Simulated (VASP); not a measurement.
# ScIr (P-6m2) in VASP: single point with PBEsol

Aim: the single point of ScIr with PBEsol.

Program: VASP 6.6.1. These are calculated values, not measurements. Logs are shortened: lines on timing, memory, paths and dates and some standing lists are left out, and cuts for length are marked.

## 1. The cell of the first run

Symmetry: P-6m2, No. 187, hexagonal system. Conventional cell: a = 3.897 Å, b = 3.897 Å, c = 3.263 Å, α = 90.00°, β = 90.00°, γ = 120.00°. Within 3.7 Å of Sc (site symmetry -6m2) lie 6 Ir at 2.78 Å and 2 Sc at 3.26 Å. Within 3.7 Å of Ir (site symmetry -6m2) lie 6 Sc at 2.78 Å and 2 Ir at 3.26 Å.

## 2. Single point, PBEsol (B replaced by Sc, lengths x 1.229, strained)

Input file INCAR:

```
SYSTEM = ScIr
PREC = Accurate
ENCUT = 520
EDIFF = 1E-6
ISMEAR = 0
SIGMA = 0.1
LREAL = .FALSE.
LASPH = .TRUE.
NELM = 100
ALGO = Fast
ISIF = 2
LWAVE = .FALSE.
LCHARG = .TRUE.
GGA = PS
LELF = .TRUE.
LVHAR = .TRUE.
NBANDS = 17
```

Input file KPOINTS:

```
regular mesh
0
G
  12 12 14
  0 0 0
```

Input file POSCAR:

```
ScIr
1.0
    3.8970967732      0.0000000000      0.0000000000
   -1.9485483866      3.3749848066      0.0000000000
    0.0000000000      0.0000000000      3.2632751883
Sc Ir
1 1
Direct
    0.3333333300      0.6666666700      0.5000000000
    0.0000000000      0.0000000000      0.0000000000
```

Potentials or basis: VASP PAW PBE potentials, release 64 (Sc_sv, Ir).

On the command line:

```sh
$ cat potpaw_PBE.64/Sc_sv/POTCAR potpaw_PBE.64/Ir/POTCAR > POTCAR
$ mpirun -np 1 vasp_std > vasp.out
```

OUTCAR:

```text
SYSTEM = ScIr
   PREC = Accurate
   ENCUT = 520
   EDIFF = 1E-6
   ISMEAR = 0
   LREAL = .FALSE.
   LASPH = .TRUE.
   NELM = 100
   ISIF = 2
   GGA = PS

 ion  position               nearest neighbor table
   1  0.333  0.667  0.500-   2 2.78   2 2.78   2 2.78   2 2.78   2 2.78   2 2.78
   2  0.000  0.000  0.000-   1 2.78   1 2.78   1 2.78   1 2.78   1 2.78   1 2.78

  LATTYP: Found a hexagonal cell.
 ALAT       =     3.8970967732
 C/A-ratio  =     0.8373605733

  Lattice vectors:

 A1 = (   3.8970967732,   0.0000000000,   0.0000000000)
 A2 = (  -1.9485483866,   3.3749848066,   0.0000000000)
 A3 = (   0.0000000000,   0.0000000000,   3.2632751883)

Analysis of symmetry for initial positions (statically):
=====================================================================
 Subroutine PRICEL returns:
 Original cell was already a primitive cell.

 Routine SETGRP: Setting up the symmetry group for a
 hexagonal supercell.

 Subroutine GETGRP returns: Found 12 space group operations
 (whereof 12 operations were pure point group operations)
 out of a pool of 24 trial point group operations.

The static configuration has the point symmetry D_3h.

Analysis of symmetry for dynamics (positions and initial velocities):
=====================================================================
 Subroutine PRICEL returns:
 Original cell was already a primitive cell.

 Routine SETGRP: Setting up the symmetry group for a
 hexagonal supercell.

 Subroutine GETGRP returns: Found 12 space group operations
 (whereof 12 operations were pure point group operations)
 out of a pool of 24 trial point group operations.

The dynamic configuration has the point symmetry D_3h.

 Subroutine INISYM returns: Found 12 space group operations
 (whereof 12 operations are pure point group operations),
 and found     1 'primitive' translations

----------------------------------------------------------------------------------------

                                     Primitive cell

  volume of cell :      42.9207

  direct lattice vectors                    reciprocal lattice vectors
     3.897096773  0.000000000  0.000000000     0.256601275  0.148148815  0.000000000
    -1.948548387  3.374984807  0.000000000     0.000000000  0.296297630  0.000000000
     0.000000000  0.000000000  3.263275188     0.000000000  0.000000000  0.306440598

  length of vectors
     3.897096773  3.897096773  3.263275188     0.296297630  0.296297630  0.306440598
[... 75 lines left out ...]
   ISPIN  =      1    spin polarized calculation?
   LNONCOLLINEAR =      F non collinear calculations
   LSORBIT =      F    spin-orbit coupling
   LASPH  =      T    aspherical Exc in radial PAW
   ENCUT  =  520.0 eV  38.22 Ry    6.18 a.u.   7.25  7.25  6.07*2*pi/ulx,y,z
   NELM   =    100;   NELMIN=  2; NELMDL= -5     # of ELM steps
   EDIFF  = 0.1E-05   stopping-criterion for ELM
   LREAL  =      F    real-space projection
   EDIFFG = 0.1E-04   stopping-criterion for IOM
   NSW    =      0    number of steps for IOM
   IBRION =     -1    ionic relax: 0-MD 1-quasi-New 2-CG
   NFREE  =      0    steps in history (QN), initial steepest desc. (CG)
   ISIF   =      2    stress and relaxation
   ISYM   =      2    0-nonsym 1-usesym 2-fastsym
   POTIM  = 0.5000    time-step for ionic-motion
   TEBEG  =    0.0;   TEEND  =   0.0 temperature during run
   PSTRESS=    0.0 pullay stress
   NELECT =      20.0000    total number of electrons
   NUPDOWN=      -1.0000    fix difference up-down
   EMIN   =  10.00;   EMAX   =-10.00  energy-range for DOS
   EFERMI =   0.00;   METHOD = LEGACY
   ISMEAR =     0;   SIGMA  =   0.10  broadening in eV -4-tet -1-fermi 0-gaus
   EFERMI_NEDOS =   21; number of points for ismear=-14 and -15
   IALGO  =     68    algorithm
   IMIX   =      4    mixing-type and parameters
     AMIX     =   0.40;   BMIX     =  1.00
     AMIX_MAG =   1.60;   BMIX_MAG =  1.00
  volume/ion in A,a.u.               =      21.46       144.82
  Fermi-wavevector in a.u.,A,eV,Ry     =   1.269198  2.398436 21.917117  1.610863
  Thomas-Fermi vector in A             =   2.402252
   LORBIT       =      0    0 simple, 1 ext, 2 COOP (PROOUT), +10 PAW based schemes
   GGA     = PS    functional components
   LHFCALC =     F    Hartree Fock is set to
   AEXX    =    0.0000 exact exchange contribution
   IVDW    =     0    specifies the selected vdW correction
   LEPSILON=     F    determine dielectric tensor
   LRPA    =     F    only Hartree local field effects (RPA)
 non-spin polarized calculation
 RMM-DIIS sequential band-by-band and
 Gauss-broadening in eV      SIGMA  =   0.10
  energy-cutoff  :      520.00
  volume of cell :       42.92
 maximum number of plane-waves:      1178
 NGX is ok and might be reduce to    30
   NGX = 15   NGY = 15   NGZ = 13

 number of electron      20.0000001 magnetization

 Free energy of the ion-electron system (eV)
  ---------------------------------------------------
  ext. energy  EPLUGINS =         0.00000000
  ---------------------------------------------------
  free energy    TOTEN  =       -17.12295777 eV

  energy without entropy =      -17.12120034  energy(sigma->0) =      -17.12207905

 E-fermi :   4.1421     XC(G=0): -10.9474

 val. band max:        4.0973288831   @ k =   0.2500   0.0833   0.5000
 cond. band min:       4.1800851462   @ k =   0.4167  -0.0000   0.0000
 fundamental gap:      0.0827562631
 Fermi energy:         4.1420752993

 k-point     1 :       0.0000    0.0000    0.0000
  band No.  band energies     occupation
      1     -44.7194      2.00000
      2     -23.4292      2.00000
      3     -23.4292      2.00000
      4     -23.3132      2.00000
      5      -2.0121      2.00000
      6       0.7827      2.00000
[... 457 lines left out ...]
      4     -23.3265      2.00000
      5      -0.4902      2.00000
      6       1.0771      2.00000
[... 9 lines left out ...]
     16       9.4216      0.00000
     17      10.8039      0.00000

 [... further k-points ...]
[... 5 lines left out ...]
  --------------------------------------------------------------------------------------
  -------------------------------------------------------------------------------------
  Total       -2.9908962     -2.9908962     -4.3298588     -0.0000000      0.0000000     -0.0000000
  in kB     -111.6465242   -111.6465242   -161.6283735     -0.0000000      0.0000000     -0.0000000
  external PRESSURE =    -128.3071406 kB  Pullay stress =       0.0000000 kB

 VOLUME and BASIS-vectors are now :
 -----------------------------------------------------------------------------
  energy-cutoff  :      520.00
  volume of cell :       42.92
      direct lattice vectors                 reciprocal lattice vectors
     3.897096773  0.000000000  0.000000000     0.256601275  0.148148815  0.000000000
    -1.948548387  3.374984807  0.000000000     0.000000000  0.296297630  0.000000000
     0.000000000  0.000000000  3.263275188     0.000000000  0.000000000  0.306440598

 POSITION                                       TOTAL-FORCE (eV/Angst)
 -----------------------------------------------------------------------------------
     -0.00000      2.24999      1.63164         0.000000     -0.000000      0.000000
      0.00000      0.00000      0.00000        -0.000000      0.000000      0.000000
 -----------------------------------------------------------------------------------
    total drift:                                0.000022     -0.000013     -0.000000

  FREE ENERGIE OF THE ION-ELECTRON SYSTEM (eV)
  ---------------------------------------------------
  free  energy   TOTEN  =       -17.1229577661 eV

  energy  without entropy=      -17.1212003429  energy(sigma->0) =      -17.12207905
```

It took 1.8 min on 1 thread of Intel Xeon Platinum 8259CL at 2.50GHz (Skylake/Cascade Lake), shared host; peak memory 0.25 GiB.

Results:

```
Free energy            : -17.1230 eV
Pressure               : -12.8 GPa
Band gap on the k mesh : zero (band 10 reaches 4.73 eV, above the bottom of band 11 at 3.66 eV)
```

Caveat: the cell differs from its parent crystal (B replaced by Sc, lengths x 1.229, strained); the PAW data sets were made with another functional, which shifts forces and pressure a little; spin-orbit coupling is left out, which moves the levels of the heavy elements.
